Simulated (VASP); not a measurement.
# GdOF (R-3m) in VASP: single point with PBEsol+U

Aim: the single point of GdOF with PBEsol+U.

Everything below comes from runs of VASP 6.6.1. Logs are shortened: lines on timing, memory, paths and dates and some standing lists are left out, and cuts for length are marked.

## 1. The cell of the first run

It takes space group R-3m (No. 166, trigonal). The conventional cell has a = 3.874 Å, b = 3.874 Å, c = 19.323 Å, α = 90.00°, β = 90.00°, γ = 120.00°. F (site symmetry 3m) has 4 Gd at 2.48 Å and 3 F at 2.65 Å and 3 O at 2.78 Å within 3.3 Å. Within 3.1 Å of Gd (site symmetry 3m) lie 4 O at 2.31 Å and 4 F at 2.48 Å. O (site symmetry 3m) has 4 Gd at 2.31 Å and 3 F at 2.78 Å and 3 O at 2.83 Å within 3.1 Å.

## 2. Single point, PBEsol+U, collinear spin, ferromagnetic start

INCAR reads:

```
ALGO     = Normal         # electronic algorithm
EDIFF    = 1E-6           # SCF threshold, eV
ENCUT    = 520            # plane-wave cutoff, eV
GGA      = PS             # functional
ISIF     = 2              # what is computed and relaxed
ISMEAR   = 0              # smearing method
ISPIN    = 2              # spin polarisation
LASPH    = True           # aspherical terms in the spheres
LCHARG   = False          # write CHGCAR
LDAU     = True           # DFT+U
LDAUJ    = 0 0 0        
LDAUL    = -1 3 -1        # shell
LDAUPRINT= 1            
LDAUTYPE = 2            
LDAUU    = 0 6 0          # U, eV
LMAXMIX  = 6              # l up to which the mixer works
LORBIT   = 11             # projections on sites
LREAL    = False          # projectors in reciprocal space
LWAVE    = False          # write WAVECAR
MAGMOM   = 0 0 7 7 0 0    # initial moments
NBANDS   = 44             # bands
NELM     = 150            # most SCF steps
PREC     = Accurate       # precision mode
SIGMA    = 0.1            # smearing width, eV
```

KPOINTS reads:

```
k-points
0
Gamma
  6 6 6
```

POSCAR reads:

```
GdOF
1.0
    1.9367836900      1.1182025900      6.4410617700
   -1.9367836900      1.1182025900      6.4410617700
    0.0000000000     -2.2364051800      6.4410617700
F Gd O
2 2 2
Direct
    0.3699505700      0.3699505700      0.3699505700
    0.6300494300      0.6300494300      0.6300494300
    0.2415341300      0.2415341300      0.2415341300
    0.7584658700      0.7584658700      0.7584658700
    0.1218324600      0.1218324600      0.1218324600
    0.8781675400      0.8781675400      0.8781675400
```

Potentials or basis: VASP PAW PBE potentials, release 64 (F, Gd, O).

On the command line:

```bash
$ cat potpaw_PBE.64/F/POTCAR potpaw_PBE.64/Gd/POTCAR potpaw_PBE.64/O/POTCAR > POTCAR
$ mpirun -np 1 vasp_std > vasp.out
```

OUTCAR:

```text
EDIFF = 1E-6
   ENCUT = 520
   GGA = PS
   ISIF = 2
   ISMEAR = 0
   ISPIN = 2
   LASPH = True
   LORBIT = 11
   LREAL = False
   NELM = 150
   PREC = Accurate

 ion  position               nearest neighbor table
   1  0.370  0.370  0.370-   4 2.48   4 2.48   4 2.48   3 2.48
   2  0.630  0.630  0.630-   3 2.48   3 2.48   3 2.48   4 2.48
   3  0.242  0.242  0.242-   6 2.31   6 2.31   6 2.31   5 2.31   2 2.48   2 2.48   2 2.48   1 2.48

   4  0.758  0.758  0.758-   5 2.31   5 2.31   5 2.31   6 2.31   1 2.48   1 2.48   1 2.48   2 2.48

   5  0.122  0.122  0.122-   4 2.31   4 2.31   4 2.31   3 2.31
   6  0.878  0.878  0.878-   3 2.31   3 2.31   3 2.31   4 2.31

  LATTYP: Found a trigonal (rhomboedric) cell.
 ALAT       =     6.8182684619
 COS(alpha) =     0.8386221063

  Lattice vectors:

 A1 = (   1.9367836900,   1.1182025900,   6.4410617700)
 A2 = (  -1.9367836900,   1.1182025900,   6.4410617700)
 A3 = (   0.0000000000,  -2.2364051800,   6.4410617700)

Analysis of symmetry for initial positions (statically):
=====================================================================
 Subroutine PRICEL returns:
 Original cell was already a primitive cell.

 Routine SETGRP: Setting up the symmetry group for a
 trigonal (rhombohedral) supercell.

 Subroutine GETGRP returns: Found 12 space group operations
 (whereof 12 operations were pure point group operations)
 out of a pool of 12 trial point group operations.

The static configuration has the point symmetry D_3d.

Analysis of symmetry for dynamics (positions and initial velocities):
=====================================================================
 Subroutine PRICEL returns:
 Original cell was already a primitive cell.

 Routine SETGRP: Setting up the symmetry group for a
 trigonal (rhombohedral) supercell.

 Subroutine GETGRP returns: Found 12 space group operations
 (whereof 12 operations were pure point group operations)
 out of a pool of 12 trial point group operations.

The dynamic configuration has the point symmetry D_3d.

Analysis of structural, dynamic, and magnetic symmetry:
=====================================================================
 Subroutine PRICEL returns:
 Original cell was already a primitive cell.

 Routine SETGRP: Setting up the symmetry group for a
 trigonal (rhombohedral) supercell.

 Subroutine GETGRP returns: Found 12 space group operations
 (whereof 12 operations were pure point group operations)
 out of a pool of 12 trial point group operations.

The overall configuration has the point symmetry D_3d.

 Subroutine INISYM returns: Found 12 space group operations
 (whereof 12 operations are pure point group operations),
 and found     1 'primitive' translations

[... 194 lines left out ...]
  0.0000  0.0000  0.9931  0.0000  0.0000  0.0002  0.0000
  0.0039 -0.0000  0.0000  0.9981 -0.0000  0.0000  0.0000
 -0.0000  0.0002  0.0000 -0.0000  0.9931  0.0000  0.0000
  0.0000  0.0000  0.0002  0.0000  0.0000  0.9933 -0.0000
 -0.0000  0.0000  0.0000  0.0000  0.0000 -0.0000  0.9931

spin component  2

  0.0124  0.0000  0.0000  0.0063 -0.0000  0.0000  0.0000
  0.0000  0.0057  0.0000 -0.0000  0.0006  0.0000  0.0000
  0.0000  0.0000  0.0057  0.0000  0.0000  0.0006 -0.0000
  0.0063 -0.0000  0.0000  0.0144 -0.0000  0.0000 -0.0000
 -0.0000  0.0006  0.0000 -0.0000  0.0057  0.0000  0.0000
  0.0000  0.0000  0.0006  0.0000  0.0000  0.0057 -0.0000
  0.0000  0.0000 -0.0000 -0.0000  0.0000 -0.0000  0.0054

 occupancies and eigenvectors

  o =  0.0051  v =  0.0000  0.0000  0.0000  0.0000  0.0000  0.0000  0.0000 -0.0000  0.7233  0.0000  0.0000 -0.6906 -0.0000  0.0000      0.0000  0.0000  0.0000  0.0000  0.0000  0.0000  0.0000  0.0000  0.0000  0.0000  0.0000  0.0000  0.0000  0.0000
  o =  0.0051  v =  0.0000  0.0000  0.0000  0.0000  0.0000  0.0000  0.0000 -0.0000 -0.0000  0.6906  0.0000  0.0000 -0.7233 -0.0000      0.0000  0.0000  0.0000  0.0000  0.0000  0.0000  0.0000  0.0000  0.0000  0.0000  0.0000  0.0000  0.0000  0.0000
  o =  0.0054  v =  0.0000  0.0000  0.0000  0.0000  0.0000  0.0000  0.0000 -0.0000 -0.0000  0.0000  0.0000  0.0000 -0.0000  1.0000      0.0000  0.0000  0.0000  0.0000  0.0000  0.0000  0.0000  0.0000  0.0000  0.0000  0.0000  0.0000  0.0000  0.0000
  o =  0.0063  v =  0.0000  0.0000  0.0000  0.0000  0.0000  0.0000  0.0000  0.0000 -0.6906  0.0000 -0.0000 -0.7233  0.0000 -0.0000      0.0000  0.0000  0.0000  0.0000  0.0000  0.0000  0.0000  0.0000  0.0000  0.0000  0.0000  0.0000  0.0000  0.0000
  o =  0.0063  v =  0.0000  0.0000  0.0000  0.0000  0.0000  0.0000  0.0000  0.0000  0.0000  0.7233 -0.0000  0.0000  0.6906 -0.0000      0.0000  0.0000  0.0000  0.0000  0.0000  0.0000  0.0000  0.0000  0.0000  0.0000  0.0000  0.0000  0.0000  0.0000
  o =  0.0071  v =  0.0000  0.0000  0.0000  0.0000  0.0000  0.0000  0.0000 -0.7606 -0.0000 -0.0000  0.6493 -0.0000  0.0000 -0.0000      0.0000  0.0000  0.0000  0.0000  0.0000  0.0000  0.0000  0.0000  0.0000  0.0000  0.0000  0.0000  0.0000  0.0000
  o =  0.0198  v =  0.0000  0.0000  0.0000  0.0000  0.0000  0.0000  0.0000 -0.6493 -0.0000 -0.0000 -0.7606  0.0000 -0.0000  0.0000      0.0000  0.0000  0.0000  0.0000  0.0000  0.0000  0.0000  0.0000  0.0000  0.0000  0.0000  0.0000  0.0000  0.0000
  o =  0.9930  v =  0.0000  0.5393 -0.0000 -0.0000 -0.8421  0.0000  0.0000  0.0000  0.0000  0.0000  0.0000  0.0000  0.0000  0.0000      0.0000  0.0000  0.0000  0.0000  0.0000  0.0000  0.0000  0.0000  0.0000  0.0000  0.0000  0.0000  0.0000  0.0000
  o =  0.9930  v =  0.0000 -0.0000 -0.8421 -0.0000  0.0000  0.5393 -0.0000  0.0000  0.0000  0.0000  0.0000  0.0000  0.0000  0.0000      0.0000  0.0000  0.0000  0.0000  0.0000  0.0000  0.0000  0.0000  0.0000  0.0000  0.0000  0.0000  0.0000  0.0000
  o =  0.9931  v =  0.0000 -0.0000 -0.0000 -0.0000  0.0000  0.0000  1.0000  0.0000  0.0000  0.0000  0.0000  0.0000  0.0000  0.0000      0.0000  0.0000  0.0000  0.0000  0.0000  0.0000  0.0000  0.0000  0.0000  0.0000  0.0000  0.0000  0.0000  0.0000
  o =  0.9934  v =  0.0000 -0.8421  0.0000 -0.0000 -0.5393  0.0000 -0.0000  0.0000  0.0000  0.0000  0.0000  0.0000  0.0000  0.0000      0.0000  0.0000  0.0000  0.0000  0.0000  0.0000  0.0000  0.0000  0.0000  0.0000  0.0000  0.0000  0.0000  0.0000
  o =  0.9934  v = -0.0000 -0.0000 -0.5393  0.0000 -0.0000 -0.8421 -0.0000  0.0000  0.0000  0.0000  0.0000  0.0000  0.0000  0.0000      0.0000  0.0000  0.0000  0.0000  0.0000  0.0000  0.0000  0.0000  0.0000  0.0000  0.0000  0.0000  0.0000  0.0000
  o =  0.9935  v = -0.7665  0.0000  0.0000  0.6422  0.0000  0.0000  0.0000  0.0000  0.0000  0.0000  0.0000  0.0000  0.0000  0.0000      0.0000  0.0000  0.0000  0.0000  0.0000  0.0000  0.0000  0.0000  0.0000  0.0000  0.0000  0.0000  0.0000  0.0000
  o =  1.0014  v = -0.6422 -0.0000 -0.0000 -0.7665  0.0000 -0.0000 -0.0000  0.0000  0.0000  0.0000  0.0000  0.0000  0.0000  0.0000      0.0000  0.0000  0.0000  0.0000  0.0000  0.0000  0.0000  0.0000  0.0000  0.0000  0.0000  0.0000  0.0000  0.0000

 number of electron      62.0000000 magnetization      14.0000001

 Free energy of the ion-electron system (eV)
  ---------------------------------------------------
  ext. energy  EPLUGINS =         0.00000000
  ---------------------------------------------------
  free energy    TOTEN  =       -60.84279916 eV

  energy without entropy =      -60.84279916  energy(sigma->0) =      -60.84279916

 E-fermi :   1.7052     XC(G=0): -11.0033

 val. band max:        1.2587572489   @ k =  -0.3333   0.3333   0.0000
 cond. band min:       5.8588151456   @ k =  -0.3333   0.3333   0.0000
 fundamental gap:      4.6000578967
 Fermi energy:         1.7052340946

 spin component 1

 k-point     1 :       0.0000    0.0000    0.0000
  band No.  band energies     occupation
      1     -41.0977      1.00000
      2     -41.0548      1.00000
      3     -21.2707      1.00000
      4     -20.3633      1.00000
      5     -18.6295      1.00000
      6     -18.4115      1.00000
[... 2201 lines left out ...]
     42       9.1952      0.00000
     43       9.3677      0.00000

 [... further k-points ...]

 [bands above 43 left out]

------------------------ aborting loop because EDIFF is reached ----------------------------------------

  FORCE on cell =-STRESS in cart. coord.  units (eV):
  Direction    XX          YY          ZZ          XY          YZ          ZX
  --------------------------------------------------------------------------------------
  -------------------------------------------------------------------------------------
  Total       -1.6101691     -1.6101691     -1.5837618      0.0000000      0.0000000      0.0000000
  in kB      -30.8227754    -30.8227756    -30.3172722      0.0000000      0.0000000      0.0000000
  external PRESSURE =     -30.6542744 kB  Pullay stress =       0.0000000 kB

 VOLUME and BASIS-vectors are now :
 -----------------------------------------------------------------------------
  energy-cutoff  :      520.00
  volume of cell :       83.70
      direct lattice vectors                 reciprocal lattice vectors
     1.936783690  1.118202590  6.441061770     0.258159960  0.149048722  0.051751302
    -1.936783690  1.118202590  6.441061770    -0.258159960  0.149048722  0.051751302
     0.000000000 -2.236405180  6.441061770     0.000000000 -0.298097443  0.051751302

 POSITION                                       TOTAL-FORCE (eV/Angst)
 -----------------------------------------------------------------------------------
      0.00000      0.00000      7.14862         0.000000     -0.000000      0.007011
      0.00000      0.00000     12.17456         0.000000     -0.000000     -0.007011
      0.00000      0.00000      4.66721         0.000000     -0.000000     -0.175397
      0.00000      0.00000     14.65598         0.000000      0.000000      0.175397
      0.00000      0.00000      2.35419         0.000000     -0.000000      0.009065
      0.00000      0.00000     16.96899         0.000000     -0.000000     -0.009065
 -----------------------------------------------------------------------------------
    total drift:                                0.000000      0.000000      0.000000

  FREE ENERGIE OF THE ION-ELECTRON SYSTEM (eV)
  ---------------------------------------------------
  free  energy   TOTEN  =       -60.8427991581 eV

  energy  without entropy=      -60.8427991581  energy(sigma->0) =      -60.84279916

 total charge

# of ion       s       p       d       f       tot
--------------------------------------------------
    1        1.734   4.367   0.000   0.000   6.101
    2        1.734   4.367   0.000   0.000   6.101
    3        2.022   5.644   0.441   7.007  15.114
    4        2.022   5.644   0.441   7.007  15.114
    5        1.554   3.473   0.000   0.000   5.027
    6        1.554   3.473   0.000   0.000   5.027
--------------------------------------------------
tot         10.618  26.970   0.883  14.015  52.485

 magnetization (x)

# of ion       s       p       d       f       tot
--------------------------------------------------
    1       -0.000  -0.008   0.000   0.000  -0.008
    2       -0.000  -0.008   0.000   0.000  -0.008
    3       -0.006  -0.080   0.034   6.901   6.849
    4       -0.006  -0.080   0.034   6.901   6.849
    5       -0.003  -0.032   0.000   0.000  -0.035
    6       -0.003  -0.032   0.000   0.000  -0.035
--------------------------------------------------
tot         -0.019  -0.240   0.069  13.802  13.611
```

Wall time 30 min (1 thread of AMD EPYC 7R13 (Zen 3), shared host); peak memory 0.58 GiB.

Results:

- Free energy: -60.8428 eV
- Pressure: -3.1 GPa
- Largest force: 0.175 eV/Å
- Band gap on the k mesh: 4.60 eV
- Net moment: 14.00 μB per cell
- Site moments: F -0.01; Gd +6.85; O -0.04 μB
- Valence electrons inside the program's atomic spheres: F 6.10; Gd 15.11; O 5.03

Forces on the atoms (eV/Å):
```
F    0.000  0.000  0.007
F    0.000  0.000 -0.007
Gd   0.000  0.000 -0.175
Gd   0.000  0.000  0.175
O    0.000  0.000  0.009
O    0.000  0.000 -0.009
```

Eigenvalues of the final occupation matrices:
```csv
site,spin,trace,eigenvalues
site 3 f,1,6.96,0.99 0.99 0.99 0.99 0.99 0.99 1.00
site 3 f,2,0.05,0.01 0.01 0.01 0.01 0.01 0.01 0.02
site 4 f,1,6.96,0.99 0.99 0.99 0.99 0.99 0.99 1.00
site 4 f,2,0.05,0.01 0.01 0.01 0.01 0.01 0.01 0.02
```

Caveat: the cell stands under tension; the PAW data sets were made with another functional, which shifts forces and pressure a little; spin-orbit coupling is left out, which moves the levels of the heavy elements.
